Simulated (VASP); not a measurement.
# InAg3 (P4/mmm) in VASP: further runs, part 2 of 2

VASP 6.6.1. Earlier steps stand in the parts before.

## 4. Single point, PBEsol (equal xx and yy strain of +1 %)

INCAR reads:

```
SYSTEM = InAg3
PREC = Accurate
ENCUT = 520
EDIFF = 1E-7
ISMEAR = -1
SIGMA = 0.05
LREAL = .FALSE.
LASPH = .TRUE.
NELM = 80
ALGO = Normal
ISIF = 2
LWAVE = .FALSE.
LCHARG = .FALSE.
GGA = PS
NBANDS = 31
```

KPOINTS reads:

```
regular mesh
0
G
  9 9 9
  0 0 0
```

POSCAR reads:

```
InAg3
1.0
    4.1854400000      0.0000000000      0.0000000000
    0.0000000000      4.1854400000      0.0000000000
    0.0000000000      0.0000000000      4.1440000000
In Ag
1 3
Direct
    0.0000000000      0.0000000000      0.0000000000
    0.0000000000      0.5000000000      0.5000000000
    0.5000000000      0.0000000000      0.5000000000
    0.5000000000      0.5000000000      0.0000000000
```

Potentials or basis: VASP PAW PBE potentials, release 64 (In_d, Ag).

Started as:

```bash
cat potpaw_PBE.64/In_d/POTCAR potpaw_PBE.64/Ag/POTCAR > POTCAR
mpirun -np 1 vasp_std > vasp.out
```

OUTCAR:

```text
SYSTEM = InAg3
   PREC = Accurate
   ENCUT = 520
   EDIFF = 1E-7
   ISMEAR = -1
   LREAL = .FALSE.
   LASPH = .TRUE.
   NELM = 80
   ISIF = 2
   GGA = PS

 ion  position               nearest neighbor table
   1  0.000  0.000  0.000-   2 2.94   3 2.94   2 2.94   3 2.94   2 2.94   2 2.94   3 2.94   3 2.94
                             4 2.96   4 2.96   4 2.96   4 2.96
   2  0.000  0.500  0.500-   1 2.94   4 2.94   1 2.94   4 2.94   1 2.94   1 2.94   4 2.94   4 2.94
                             3 2.96   3 2.96   3 2.96   3 2.96
   3  0.500  0.000  0.500-   1 2.94   4 2.94   1 2.94   4 2.94   4 2.94   4 2.94   1 2.94   1 2.94
                             2 2.96   2 2.96   2 2.96   2 2.96
   4  0.500  0.500  0.000-   2 2.94   3 2.94   2 2.94   3 2.94   3 2.94   3 2.94   2 2.94   2 2.94
                             1 2.96   1 2.96   1 2.96   1 2.96

  LATTYP: Found a simple tetragonal cell.
 ALAT       =     4.1854400000
 C/A-ratio  =     0.9900990099

  Lattice vectors:

 A1 = (   4.1854400000,   0.0000000000,   0.0000000000)
 A2 = (   0.0000000000,   4.1854400000,   0.0000000000)
 A3 = (   0.0000000000,   0.0000000000,   4.1440000000)

Analysis of symmetry for initial positions (statically):
=====================================================================
 Subroutine PRICEL returns:
 Original cell was already a primitive cell.

 Routine SETGRP: Setting up the symmetry group for a
 simple tetragonal supercell.

 Subroutine GETGRP returns: Found 16 space group operations
 (whereof 16 operations were pure point group operations)
 out of a pool of 16 trial point group operations.

The static configuration has the point symmetry D_4h.

Analysis of symmetry for dynamics (positions and initial velocities):
=====================================================================
 Subroutine PRICEL returns:
 Original cell was already a primitive cell.

 Routine SETGRP: Setting up the symmetry group for a
 simple tetragonal supercell.
[... 126 lines left out ...]
   IALGO  =     38    algorithm
   IMIX   =      4    mixing-type and parameters
     AMIX     =   0.40;   BMIX     =  1.00
     AMIX_MAG =   1.60;   BMIX_MAG =  1.00
  volume/ion in A,a.u.               =      18.15       122.47
  Fermi-wavevector in a.u.,A,eV,Ry     =   1.406134  2.657208 26.901622  1.977213
  Thomas-Fermi vector in A             =   2.528525
   LORBIT       =      0    0 simple, 1 ext, 2 COOP (PROOUT), +10 PAW based schemes
   GGA     = PS    functional components
   LHFCALC =     F    Hartree Fock is set to
   AEXX    =    0.0000 exact exchange contribution
   IVDW    =     0    specifies the selected vdW correction
   LEPSILON=     F    determine dielectric tensor
   LRPA    =     F    only Hartree local field effects (RPA)
 non-spin polarized calculation
  energy-cutoff  :      520.00
  volume of cell :       72.59
 maximum number of plane-waves:      1975
 NGX is ok and might be reduce to    32
   NGX = 15   NGY = 15   NGZ = 15

 number of electron      46.0000026 magnetization

 Free energy of the ion-electron system (eV)
  ---------------------------------------------------
  ext. energy  EPLUGINS =         0.00000000
  ---------------------------------------------------
  free energy    TOTEN  =       -13.11559919 eV

  energy without entropy =      -13.09723712  energy(sigma->0) =      -13.10641815

 E-fermi :   8.9509     XC(G=0): -12.1232

 val. band max:        8.9487308940   @ k =   0.2222   0.1111   0.1111
 cond. band min:       8.9545259137   @ k =   0.4444   0.0000   0.3333
 fundamental gap:      0.0057950197
 Fermi energy:         8.9509412910

 k-point     1 :       0.0000    0.0000    0.0000
  band No.  band energies     occupation
      1      -5.7851      2.00000
      2      -5.7809      2.00000
      3      -5.7500      2.00000
      4      -5.7500      2.00000
      5      -5.7437      2.00000
      6      -0.4124      2.00000
[... 805 lines left out ...]
     30      16.7368      0.00000
     31      18.0279      0.00000

 [... further k-points ...]

------------------------ aborting loop because EDIFF is reached ----------------------------------------

  FORCE on cell =-STRESS in cart. coord.  units (eV):
  Direction    XX          YY          ZZ          XY          YZ          ZX
  --------------------------------------------------------------------------------------
  -------------------------------------------------------------------------------------
  Total       -0.9785556     -0.9785556     -1.1166345      0.0000000      0.0000000      0.0000000
  in kB      -21.5970344    -21.5970344    -24.6444785      0.0000000      0.0000000      0.0000000
  external PRESSURE =     -22.6128491 kB  Pullay stress =       0.0000000 kB

 VOLUME and BASIS-vectors are now :
 -----------------------------------------------------------------------------
  energy-cutoff  :      520.00
  volume of cell :       72.59
      direct lattice vectors                 reciprocal lattice vectors
     4.185440000  0.000000000  0.000000000     0.238923506  0.000000000  0.000000000
     0.000000000  4.185440000  0.000000000     0.000000000  0.238923506  0.000000000
     0.000000000  0.000000000  4.144000000     0.000000000  0.000000000  0.241312741

 POSITION                                       TOTAL-FORCE (eV/Angst)
 -----------------------------------------------------------------------------------
      0.00000      0.00000      0.00000         0.000000      0.000000      0.000000
      0.00000      2.09272      2.07200         0.000000      0.000000      0.000000
      2.09272      0.00000      2.07200         0.000000      0.000000      0.000000
      2.09272      2.09272      0.00000         0.000000      0.000000      0.000000
 -----------------------------------------------------------------------------------
    total drift:                                0.000000     -0.000000     -0.000000

  FREE ENERGIE OF THE ION-ELECTRON SYSTEM (eV)
  ---------------------------------------------------
  free  energy   TOTEN  =       -13.1155991859 eV

  energy  without entropy=      -13.0972371202  energy(sigma->0) =      -13.10641815
```

OSZICAR:

```text
N       E                     dE             d eps       ncg     rms          rms(c)
DAV:   1     0.396987282660E+03    0.39699E+03   -0.22204E+04  4686   0.180E+03
DAV:   2     0.119443279807E+02   -0.38504E+03   -0.36109E+03  4776   0.441E+02
DAV:   3    -0.138363256163E+02   -0.25781E+02   -0.25259E+02  5231   0.116E+02
DAV:   4    -0.144533024948E+02   -0.61698E+00   -0.61641E+00  5301   0.163E+01
DAV:   5    -0.144778654312E+02   -0.24563E-01   -0.24562E-01  6828   0.346E+00    0.101E+01
DAV:   6    -0.131790987760E+02    0.12988E+01   -0.45695E+00  4972   0.179E+01    0.619E+00
DAV:   7    -0.131350750802E+02    0.44024E-01   -0.93885E-02  5987   0.352E+00    0.347E+00
DAV:   8    -0.131164643475E+02    0.18611E-01   -0.17764E-02  6475   0.151E+00    0.363E-01
DAV:   9    -0.131155940891E+02    0.87026E-03   -0.32324E-03  6322   0.769E-01    0.144E-01
DAV:  10    -0.131155984008E+02   -0.43116E-05   -0.18892E-04  5154   0.102E-01    0.436E-02
DAV:  11    -0.131155982803E+02    0.12046E-06   -0.11084E-05  6463   0.371E-02    0.160E-02
DAV:  12    -0.131155992064E+02   -0.92615E-06   -0.82309E-07  6190   0.800E-03    0.142E-03
DAV:  13    -0.131155991859E+02    0.20524E-07   -0.51130E-08  3343   0.200E-03
   1 F= -.13115599E+02 E0= -.13106418E+02  d E =-.183621E-01
```

It took 2.7 min on 1 thread of Intel Xeon 8259CL, shared host; peak memory 0.28 GiB.

Results:

* Free energy: -13.1156 eV
* Pressure: -2.3 GPa
* Band gap on the k mesh: zero (bands 23 and 24 overlap by 4.08 eV)

Caveat: the cell differs from its parent crystal (equal xx and yy strain of +1 %); the PAW data sets were made with another functional, which shifts forces and pressure a little; spin-orbit coupling is left out, which moves the levels of the heavy elements.

## 5. Overview

```csv
cell,gap on the mesh (eV),pressure (GPa)
"a = 4.061, b = 4.061, c = 4.144 Å, 4 atoms",none,4.2
"a = 4.103, b = 4.103, c = 4.144 Å, 4 atoms",none,1.7
"a = 4.185, b = 4.185, c = 4.144 Å, 4 atoms",none,-2.3
```

Alike in all rows: task single point; level PBEsol; potentials or basis VASP PAW PBE potentials, release 64 (In_d, Ag); no spin polarisation; k mesh 9 × 9 × 9; cutoff (eV) 520; smearing fermi-dirac 0.05 eV.

Caveats: the PAW data sets were made with another functional, which shifts forces and pressure a little; spin-orbit coupling is left out, which moves the levels of the heavy elements; the cell stands under pressure (at least some runs).

Absolute energies hang on the potentials; compare differences alone.
